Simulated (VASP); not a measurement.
# The (0 1 0) face of SnS in VASP, part 4 of 5

Aim: model the (0 1 0) face of SnS by a slab and find how far its highest filled level lies below the vacuum. The start is a cell from a database of measured crystal structures.

VASP 6.6.1, plane waves and PAW; the level of theory is named at each step.

So far. Step 3 (Surface relaxation): The run ended after 16 ionic steps, 0.037 eV below its first step, once the forces on the free atoms met EDIFFG = -0.03. Step 4 (Vacuum level and density of states): The vacuum level lies 4.84 eV above the Fermi level at the upper face; the two faces differ by 0.05 eV, the step that the slab's dipole of -0.005 e·Å makes.

The database entry behind the starting cell lists a temperature of 905 K, so it need not match the best structure at ambient conditions.

## 5. The slab in a field, field -0.1

Level of this step: PBEsol; plane waves and PAW (S, Sn_d) (VASP).

A field across the slab, with the atoms held, gives the electronic response: the dipole changes linearly with the field, and the energy has a linear term from the slab's own dipole and a quadratic one from its polarisability.

INCAR reads:

```
SYSTEM = SnS
PREC = Normal
ENCUT = 300
EDIFF = 1E-06
NELM = 120
ISMEAR = 0
SIGMA = 0.05
LREAL = .FALSE.
ALGO = Fast
GGA = PS
NBANDS = 49
LORBIT = 11
LWAVE = .FALSE.
LCHARG = .FALSE.
KPAR = 2
IDIPOL = 3
LDIPOL = .TRUE.
DIPOL = 0.5 0.5 0.497
EFIELD = -0.1
LVHAR = .TRUE.
```

POSCAR reads:

```
SnS
1.0
    4.1480000000      0.0000000000      0.0000000000
    0.0000000000      4.1770000000      0.0000000000
    0.0000000000      0.0000000000     24.2069600000
S Sn
4 4
Direct
    0.0000000000      0.2500000000      0.3098282500
    0.0000000000      0.7500000000      0.4530498700
    0.5000000000      0.2500000000      0.5463982708
    0.5000000000      0.7500000000      0.6798648563
    0.5000000000      0.7500000000      0.3245298000
    0.5000000000      0.2500000000      0.4383483100
    0.0000000000      0.7500000000      0.5589627296
    0.0000000000      0.2500000000      0.6676014966
```

KPOINTS reads:

```
Automatic mesh
0
Gamma
7 7 1
0 0 0
```

PAW data sets: S and Sn_d (PBE family, release 64).

Launch:

```bash
$ mpirun -np 2 vasp_std
```

Output:

```text
[... set-up lines as in an earlier step ...]
 entering main loop
       N       E                     dE             d eps       ncg     rms          rms(c)
DAV:   1     0.623378130511E+03    0.62338E+03   -0.29072E+04  1824   0.117E+03
DAV:   2     0.489976009543E+02   -0.57438E+03   -0.55878E+03  1814   0.328E+02
DAV:   3    -0.334314760283E+02   -0.82429E+02   -0.79857E+02  1906   0.147E+02
DAV:   4    -0.379086734361E+02   -0.44772E+01   -0.44266E+01  1887   0.367E+01
DAV:   5    -0.381040059709E+02   -0.19533E+00   -0.19507E+00  2224   0.653E+00    0.959E+00
RMM:   6    -0.361058799290E+02    0.19981E+01   -0.37743E+00  1960   0.664E+00    0.610E+00
RMM:   7    -0.361349850189E+02   -0.29105E-01   -0.17381E+00  2055   0.313E+00    0.271E+00
RMM:   8    -0.361143461999E+02    0.20639E-01   -0.26879E-01  2071   0.248E+00    0.572E-01
RMM:   9    -0.361014121559E+02    0.12934E-01   -0.81139E-02  2503   0.105E+00    0.362E-01
RMM:  10    -0.360981350573E+02    0.32771E-02   -0.18811E-02  2310   0.471E-01    0.259E-01
RMM:  11    -0.360992453854E+02   -0.11103E-02   -0.42276E-03  2275   0.255E-01    0.208E-01
RMM:  12    -0.360990126373E+02    0.23275E-03   -0.12369E-03  2489   0.135E-01    0.349E-02
RMM:  13    -0.360990528702E+02   -0.40233E-04   -0.40065E-04  2601   0.615E-02    0.235E-02
RMM:  14    -0.360990863948E+02   -0.33525E-04   -0.69078E-05  2157   0.310E-02    0.210E-02
RMM:  15    -0.360991662251E+02   -0.79830E-04   -0.57857E-05  2052   0.209E-02    0.709E-03
RMM:  16    -0.360992313932E+02   -0.65168E-04   -0.15115E-05  1880   0.116E-02    0.540E-03
RMM:  17    -0.360993417581E+02   -0.11036E-03   -0.24128E-05  1644   0.104E-02    0.342E-03
RMM:  18    -0.360993642917E+02   -0.22534E-04   -0.44193E-06  1498   0.570E-03    0.314E-03
RMM:  19    -0.360994053660E+02   -0.41074E-04   -0.18332E-06  1341   0.438E-03    0.912E-04
RMM:  20    -0.360994290006E+02   -0.23635E-04   -0.82290E-07  1245   0.333E-03    0.108E-03
RMM:  21    -0.360994484718E+02   -0.19471E-04   -0.84808E-07  1200   0.304E-03    0.125E-03
WARNING in EDDRMM: call to ZHEGV failed, returncode =   8  4     37
RMM:  22    -0.360994565092E+02   -0.80374E-05   -0.71710E-07  1122   0.267E-03    0.841E-04
WARNING in EDDRMM: call to ZHEGV failed, returncode =   6  3     34
WARNING in EDDRMM: call to ZHEGV failed, returncode =   6  3     35
RMM:  23    -0.360994572399E+02   -0.73070E-06   -0.53331E-07   791   0.236E-03
   1 F= -.36099457E+02 E0= -.36099457E+02  d E =-.202585E-10
```

It took 43 s on 2 MPI ranks of AMD EPYC 9R14 (Zen 4), shared host; peak memory 0.44 GiB.

OUTCAR, selected parts (step 5):

```text
   NELECT =      80.0000    total number of electrons

 dipolmoment           0.000000      0.000000     -0.109976 electrons x Angstroem

 E-fermi :   0.3015

 k-point     1 :       0.0000    0.0000    0.0000
  band No.  band energies     occupation
    ...
     36      -2.0338      2.00000
     37      -1.8189      2.00000
     38      -1.7994      2.00000
     39      -1.1337      2.00000
     40      -0.6861      2.00000
     41       1.3633      0.00000
     42       2.1989      0.00000
     43       3.3107      0.00000
     44       3.4467      0.00000
     45       4.0184      0.00000
    ...

  Total      -11.0499389    -10.7957317     -1.3926247      0.0000000      0.0000000      0.0000000
  in kB      -42.2111307    -41.2400506     -5.3198721      0.0000000      0.0000000      0.0000000
  external PRESSURE =     -29.5903511 kB  Pullay stress =       0.0000000 kB

 POSITION                                       TOTAL-FORCE (eV/Angst)
 -----------------------------------------------------------------------------------
      0.00000      1.04425      7.50000         0.000000      0.000000      0.121180
      0.00000      3.13275     10.96696         0.000000      0.000000     -0.406780
      2.07400      1.04425     13.22664         0.000000      0.000000     -0.028055
      2.07400      3.13275     16.45746         0.000000      0.000000     -0.011825
      2.07400      3.13275      7.85588         0.000000      0.000000      0.070856
      2.07400      1.04425     10.61108         0.000000      0.000000      0.246284
      0.00000      3.13275     13.53079         0.000000      0.000000      0.013176
      0.00000      1.04425     16.16060         0.000000      0.000000     -0.004837
 -----------------------------------------------------------------------------------
    total drift:                                0.000000      0.000000      0.003081

  FREE ENERGIE OF THE ION-ELECTRON SYSTEM (eV)
  ---------------------------------------------------
  free  energy   TOTEN  =       -36.0994572399 eV

  energy  without entropy=      -36.0994572399  energy(sigma->0) =      -36.09945724

 vacuum level on the upper side and lower side of the slab         5.738         4.555

[... 9 parts as in an earlier step ...]

[... 8 further parts left out ...]
```

Numbers from this step:

```
electronic cycles              : 23
free energy (TOTEN)            : -36.10 eV
Fermi energy                   : 0.3015 eV
metallic                       : no
dipole moment                  : 0, 0, -0.1100 e·Å
gap on the k-mesh              : 0.457 eV
least direct gap on the k-mesh : 0.8351 eV
```

The planar average of the electrostatic potential oscillates, so the rows of the table below give means over windows of 1 Å about each position, cut where the curve ends. Its maxima inside the range that stand out by 2 % of the span (Å: eV): 9.2: 2.42, 12.1: 1.93, 14.9: 2.15, 23.6: 5.44. Its minima: 7.7: -17.1, 10.8: -17.5, 13.3: -17.8, 16.4: -17.4.

Zero at the Fermi level. The planar average of the electrostatic potential by height; means over each step:

height (Å), planar average of the electrostatic potential (eV) and a bar from the least value:
```
        0        4.3 ############################
        1        4.3 ############################
        2        4.4 ############################
        3        4.5 #############################
        4        4.6 #############################
        5        4.7 #############################
        6        4.1 ############################
        7       -5.3 #############
        8      -12.3 ##
        9        1.2 #######################
       10       -4.9 ##############
       11      -13.5 
       12        0.5 ######################
       13      -11.3 ###
       14       -7.7 #########
       15        1.0 #######################
       16      -12.5 ##
       17       -5.0 #############
       18        4.2 ############################
       19        4.9 #############################
       20        5.1 ##############################
       21        5.2 ##############################
       22        5.3 ##############################
       23        5.4 ##############################
       24        5.3 ##############################
```

Force by atom:

| atom | x (eV/Å) | y (eV/Å) | z (eV/Å) | size |
| --- | --- | --- | --- | --- |
| S1 | 0.000 | 0.000 | 0.121 | 0.121 |
| S2 | 0.000 | 0.000 | -0.407 | 0.407 |
| S3 | 0.000 | 0.000 | -0.028 | 0.028 |
| S4 | 0.000 | 0.000 | -0.012 | 0.012 |
| Sn5 | 0.000 | 0.000 | 0.071 | 0.071 |
| Sn6 | 0.000 | 0.000 | 0.246 | 0.246 |
| Sn7 | 0.000 | 0.000 | 0.013 | 0.013 |
| Sn8 | 0.000 | 0.000 | -0.005 | 0.005 |

VASP counts the dipole in electrons times Å, so a positive number points the physical dipole along −c. A positive EFIELD is likewise a physical field along −c.

Energy at zero smearing: -36.09946 eV.

## 6. The slab in a field, field 0.1

Changes to INCAR since step 5:

```diff
@@ -18,3 +18,3 @@
 DIPOL = 0.5 0.5 0.497
-EFIELD = -0.1
+EFIELD = 0.1
 LVHAR = .TRUE.
```

POSCAR is that of step 5.

KPOINTS is that of step 5.

Launch:

```bash
$ mpirun -np 2 vasp_std
```

Output:

```text
[... set-up lines as in an earlier step ...]
 entering main loop
       N       E                     dE             d eps       ncg     rms          rms(c)
DAV:   1     0.623211024468E+03    0.62321E+03   -0.29106E+04  1808   0.117E+03
DAV:   2     0.494594870802E+02   -0.57375E+03   -0.55849E+03  1826   0.328E+02
DAV:   3    -0.335212031843E+02   -0.82981E+02   -0.80073E+02  1938   0.147E+02
DAV:   4    -0.379431249683E+02   -0.44219E+01   -0.43770E+01  1846   0.363E+01
DAV:   5    -0.381259008455E+02   -0.18278E+00   -0.18255E+00  2288   0.649E+00    0.965E+00
RMM:   6    -0.361076442723E+02    0.20183E+01   -0.38639E+00  1977   0.667E+00    0.612E+00
RMM:   7    -0.361467605390E+02   -0.39116E-01   -0.17060E+00  2072   0.312E+00    0.277E+00
RMM:   8    -0.361500535584E+02   -0.32930E-02   -0.33365E-01  2109   0.244E+00    0.886E-01
RMM:   9    -0.361014893499E+02    0.48564E-01   -0.85861E-02  2207   0.114E+00    0.401E-01
RMM:  10    -0.360970103219E+02    0.44790E-02   -0.27554E-02  2300   0.605E-01    0.257E-01
RMM:  11    -0.360980014398E+02   -0.99112E-03   -0.49726E-03  2517   0.301E-01    0.130E-01
RMM:  12    -0.360980820114E+02   -0.80572E-04   -0.11633E-03  2436   0.127E-01    0.303E-02
RMM:  13    -0.360981249028E+02   -0.42891E-04   -0.35323E-04  2637   0.610E-02    0.340E-02
RMM:  14    -0.360981753553E+02   -0.50452E-04   -0.73488E-05  2018   0.305E-02    0.363E-02
RMM:  15    -0.360982297096E+02   -0.54354E-04   -0.33246E-05  1997   0.170E-02    0.894E-03
RMM:  16    -0.360983703539E+02   -0.14064E-03   -0.29698E-05  1690   0.136E-02    0.958E-03
RMM:  17    -0.360984351028E+02   -0.64749E-04   -0.14124E-05  1664   0.913E-03    0.356E-03
RMM:  18    -0.360984808140E+02   -0.45711E-04   -0.56729E-06  1580   0.651E-03    0.420E-03
RMM:  19    -0.360985043362E+02   -0.23522E-04   -0.91764E-07  1255   0.403E-03    0.212E-03
RMM:  20    -0.360985392759E+02   -0.34940E-04   -0.12612E-06  1285   0.347E-03    0.833E-04
RMM:  21    -0.360985503805E+02   -0.11105E-04   -0.72781E-07  1229   0.273E-03    0.405E-04
RMM:  22    -0.360985534904E+02   -0.31099E-05   -0.44066E-07  1062   0.232E-03    0.197E-04
RMM:  23    -0.360985544944E+02   -0.10040E-05   -0.44834E-07   801   0.225E-03    0.217E-04
RMM:  24    -0.360985546517E+02   -0.15728E-06   -0.55629E-07   665   0.239E-03
   1 F= -.36098555E+02 E0= -.36098555E+02  d E =-.430062E-11
```

The job ended after 44 s (2 MPI ranks; peak memory 0.44 GiB).

OUTCAR, selected parts (step 6):

```text
   NELECT =      80.0000    total number of electrons

 dipolmoment           0.000000      0.000000      0.100794 electrons x Angstroem

 E-fermi :   0.2681

 k-point     1 :       0.0000    0.0000    0.0000
  band No.  band energies     occupation
    ...
     36      -2.0244      2.00000
     37      -1.8266      2.00000
     38      -1.8063      2.00000
     39      -1.1388      2.00000
     40      -0.6890      2.00000
     41       1.3648      0.00000
     42       2.1919      0.00000
     43       3.3143      0.00000
     44       3.4446      0.00000
     45       4.0191      0.00000
    ...

  Total      -11.0467557    -10.7963604     -1.3897900      0.0000000      0.0000000      0.0000000
  in kB      -42.1989707    -41.2424523     -5.3090435      0.0000000      0.0000000      0.0000000
  external PRESSURE =     -29.5834888 kB  Pullay stress =       0.0000000 kB

 POSITION                                       TOTAL-FORCE (eV/Angst)
 -----------------------------------------------------------------------------------
      0.00000      1.04425      7.50000         0.000000      0.000000      0.162565
      0.00000      3.13275     10.96696         0.000000      0.000000     -0.372986
      2.07400      1.04425     13.22664         0.000000      0.000000      0.004984
      2.07400      3.13275     16.45746         0.000000      0.000000      0.031248
      2.07400      3.13275      7.85588         0.000000      0.000000      0.030192
      2.07400      1.04425     10.61108         0.000000      0.000000      0.212053
      0.00000      3.13275     13.53079         0.000000      0.000000     -0.021737
      0.00000      1.04425     16.16060         0.000000      0.000000     -0.046319
 -----------------------------------------------------------------------------------
    total drift:                                0.000000      0.000000      0.003097

  FREE ENERGIE OF THE ION-ELECTRON SYSTEM (eV)
  ---------------------------------------------------
  free  energy   TOTEN  =       -36.0985546517 eV

  energy  without entropy=      -36.0985546517  energy(sigma->0) =      -36.09855465

 vacuum level on the upper side and lower side of the slab         4.508         5.786

[... 9 parts as in an earlier step ...]

[... 8 further parts left out ...]
```

Numbers from this step:

- electronic cycles: 24
- Fermi energy: 0.2681 eV
- dipole moment: 0, 0, 0.1008 e·Å
- gap on the k-mesh: 0.4624 eV
- least direct gap on the k-mesh: 0.8463 eV

The planar average of the electrostatic potential oscillates, so the rows of the table below give means over windows of 1 Å about each position, cut where the curve ends. Its maxima inside the range that stand out by 2 % of the span (Å: eV): 9.2: 2.48, 12.1: 1.96, 14.9: 2.16. Its minima: 7.7: -17.0, 10.8: -17.5, 13.3: -17.8, 16.4: -17.4.

Zero at the Fermi level. Table of planar average of the electrostatic potential by height; means over each step:

height (Å), planar average of the electrostatic potential (eV) and a bar from the least value:
```
        0        5.4 ##############################
        1        5.5 ##############################
        2        5.4 ##############################
        3        5.3 ##############################
        4        5.1 ##############################
        5        5.0 #############################
        6        4.3 ############################
        7       -5.2 #############
        8      -12.2 ##
        9        1.3 #######################
       10       -4.9 ##############
       11      -13.5 
       12        0.6 ######################
       13      -11.3 ###
       14       -7.7 #########
       15        1.0 #######################
       16      -12.5 ##
       17       -5.1 #############
       18        4.1 ############################
       19        4.7 #############################
       20        4.6 #############################
       21        4.5 ############################
       22        4.4 ############################
       23        4.3 ############################
       24        4.4 ############################
```

Force by atom:

| atom | x (eV/Å) | y (eV/Å) | z (eV/Å) | size |
| --- | --- | --- | --- | --- |
| S1 | 0.000 | 0.000 | 0.163 | 0.163 |
| S2 | 0.000 | 0.000 | -0.373 | 0.373 |
| S3 | 0.000 | 0.000 | 0.005 | 0.005 |
| S4 | 0.000 | 0.000 | 0.031 | 0.031 |
| Sn5 | 0.000 | 0.000 | 0.030 | 0.030 |
| Sn6 | 0.000 | 0.000 | 0.212 | 0.212 |
| Sn7 | 0.000 | 0.000 | -0.022 | 0.022 |
| Sn8 | 0.000 | 0.000 | -0.046 | 0.046 |

Energy at zero smearing: -36.09855 eV.

## 7. The slab in a field, field 0.2

Changes to INCAR since step 6:

```diff
@@ -18,3 +18,3 @@
 DIPOL = 0.5 0.5 0.497
-EFIELD = 0.1
+EFIELD = 0.2
 LVHAR = .TRUE.
```

POSCAR is that of step 6.

KPOINTS is that of step 6.

Launch:

```bash
$ mpirun -np 2 vasp_std
```

Output:

```text
[... set-up lines as in an earlier step ...]
 entering main loop
       N       E                     dE             d eps       ncg     rms          rms(c)
DAV:   1     0.622143784688E+03    0.62214E+03   -0.29128E+04  1800   0.117E+03
DAV:   2     0.496752377330E+02   -0.57247E+03   -0.55687E+03  1826   0.328E+02
DAV:   3    -0.336951262566E+02   -0.83370E+02   -0.80782E+02  1946   0.148E+02
DAV:   4    -0.381199475412E+02   -0.44248E+01   -0.43722E+01  1879   0.363E+01
[...]
RMM:  22    -0.361138735909E+02   -0.18021E-04   -0.64716E-07  1203   0.307E-03    0.588E-04
RMM:  23    -0.361138909082E+02   -0.17317E-04   -0.86223E-07  1281   0.298E-03    0.731E-04
RMM:  24    -0.361138933797E+02   -0.24715E-05   -0.42303E-07   976   0.240E-03    0.448E-04
WARNING in EDDRMM: call to ZHEGV failed, returncode =   6  3     35
RMM:  25    -0.361138949949E+02   -0.16152E-05   -0.52150E-07   830   0.229E-03    0.169E-04
WARNING in EDDRMM: call to ZHEGV failed, returncode =   8  4     35
RMM:  26    -0.361138954091E+02   -0.41418E-06   -0.51451E-07   683   0.235E-03
   1 F= -.36113895E+02 E0= -.36113895E+02  d E =-.209211E-11
```

Run time: 48 s. Hardware: 2 MPI ranks; peak memory 0.44 GiB; 94 s of CPU time.

From OUTCAR (step 7):

```text
  Total      -11.0369245    -10.7886242     -1.4021816      0.0000000      0.0000000      0.0000000
  in kB      -42.1614150    -41.2128999     -5.3563800      0.0000000      0.0000000      0.0000000
  external PRESSURE =     -29.5768983 kB  Pullay stress =       0.0000000 kB

 POSITION                                       TOTAL-FORCE (eV/Angst)
 -----------------------------------------------------------------------------------
      0.00000      1.04425      7.50000         0.000000      0.000000      0.182858
      0.00000      3.13275     10.96696         0.000000      0.000000     -0.356090
      2.07400      1.04425     13.22664         0.000000      0.000000      0.021840
      2.07400      3.13275     16.45746         0.000000      0.000000      0.053257
      2.07400      3.13275      7.85588         0.000000      0.000000      0.009322
      2.07400      1.04425     10.61108         0.000000      0.000000      0.194540
      0.00000      3.13275     13.53079         0.000000      0.000000     -0.039273
      0.00000      1.04425     16.16060         0.000000      0.000000     -0.066454
 -----------------------------------------------------------------------------------
    total drift:                                0.000000      0.000000      0.002650

  FREE ENERGIE OF THE ION-ELECTRON SYSTEM (eV)
  ---------------------------------------------------
  free  energy   TOTEN  =       -36.1138954091 eV

  energy  without entropy=      -36.1138954091  energy(sigma->0) =      -36.11389541

[... 2 parts as in an earlier step ...]

[... 1 further part left out ...]
[key lines of the parts left out:]
E-fermi :   0.2768
```

Energy at zero smearing: -36.11390 eV.

## 8. Side by side

Times are for 2 MPI ranks of AMD EPYC 9R14 (Zen 4), shared host. The runs compared:

| no. | field | electronic cycles | VBM (eV) | CBM (eV) | gap on the k-mesh (eV) | least direct gap on the k-mesh (eV) | time | memory (GiB) |
| --- | --- | --- | --- | --- | --- | --- | --- | --- |
| 1 | -0.1 | 23 | 0.0558 | 0.5128 | 0.457 | 0.8351 | 43 s | 0.44 |
| 2 | 0.1 | 24 | 0.0478 | 0.5102 | 0.4624 | 0.8463 | 44 s | 0.44 |
| 3 | 0.2 | 26 | 0.0498 | 0.5064 | 0.4566 | 0.8438 | 48 s | 0.44 |

The planar average of the electrostatic potential (-0.1) oscillates, so the rows of the table below give means over windows of 1 Å about each position, cut where the curve ends. Its maxima inside the range that stand out by 2 % of the span (Å: eV): 9.2: 2.42, 12.1: 1.93, 14.9: 2.15, 23.6: 5.44. Its minima: 7.7: -17.1, 10.8: -17.5, 13.3: -17.8, 16.4: -17.4.

The runs together. Planar average of the electrostatic potential against height; means over each step:

| height (Å) | -0.1 (eV) | 0.1 (eV) | 0.2 (eV) |
| --- | --- | --- | --- |
| 0 | 4.34 | 5.42 | 5.94 |
| 1 | 4.32 | 5.45 | 5.99 |
| 2 | 4.42 | 5.35 | 5.79 |
| 3 | 4.52 | 5.25 | 5.59 |
| 4 | 4.62 | 5.15 | 5.39 |
| 5 | 4.67 | 5.01 | 5.16 |
| 6 | 4.09 | 4.26 | 4.32 |
| 7 | -5.31 | -5.23 | -5.21 |
| 8 | -12.3 | -12.2 | -12.2 |
| 9 | 1.21 | 1.27 | 1.27 |
| 10 | -4.90 | -4.86 | -4.87 |
| 11 | -13.5 | -13.5 | -13.5 |
| 12 | 0.534 | 0.566 | 0.555 |
| 13 | -11.3 | -11.3 | -11.3 |
| 14 | -7.69 | -7.67 | -7.69 |
| 15 | 1.03 | 1.03 | 1.01 |
| 16 | -12.5 | -12.5 | -12.5 |
| 17 | -5.05 | -5.06 | -5.10 |
| 18 | 4.22 | 4.11 | 4.04 |
| 19 | 4.93 | 4.66 | 4.50 |
| 20 | 5.07 | 4.60 | 4.34 |
| 21 | 5.17 | 4.50 | 4.15 |
| 22 | 5.27 | 4.40 | 3.95 |
| 23 | 5.37 | 4.30 | 3.75 |
| 24 | 5.27 | 4.41 | 3.96 |

## 9. Putting the energies together

This step: slab, PBEsol; plane waves and PAW (VASP 6.6.1).

No new run; the numbers come from the runs before.

This step gave:

| Property | Result |
| --- | --- |
| surface energy, as cut | 0.9228 J/m² |
| relaxation gain | 0.03449 J/m² |
| surface energy, relaxed | 0.8883 J/m² |
| polarisability per area of the slab or monolayer | 0.8757 Å |

VASP counts both for electrons: a positive EFIELD is a field along -c, and a positive dipole, in electrons times A, points along -c. Field, by row:

| EFIELD (eV/Å) | dipole along z (e Å) | energy change (eV) |
| --- | --- | --- |
| -0.1 | -0.11 | -0.005715 |
| 0 | -0.004563 | 0 |
| 0.1 | 0.1008 | -0.004812 |
| 0.2 | 0.2061 | -0.02015 |

The surface energy as cut is the slab's energy at the first step, less 8 times the bulk energy an atom (-4.7565 eV), over twice the area of 17.33 Å².

The polarisability is the slope of the dipole against the field, as a volume for each unit of area.

[end of part 4 of 5]

[Lines on the potential files, build, host, timing and source positions are cut from VASP's logs without a mark.]

[Logs are printed without paths, hosts, clocks, repeated set-up lines and the standing remarks that a program may print on its own settings, such as how far it seeks lower states.]

[Hosts, paths, dates, database ids (printed as entryN), source tags and the programs' standing remarks are cut or masked in the printed files.]

[Runs that stopped without an error message from VASP are left out.]

[In band tables of VASP the shares of atoms and orbitals are scaled to a sum of 1 inside the atoms' spheres.]
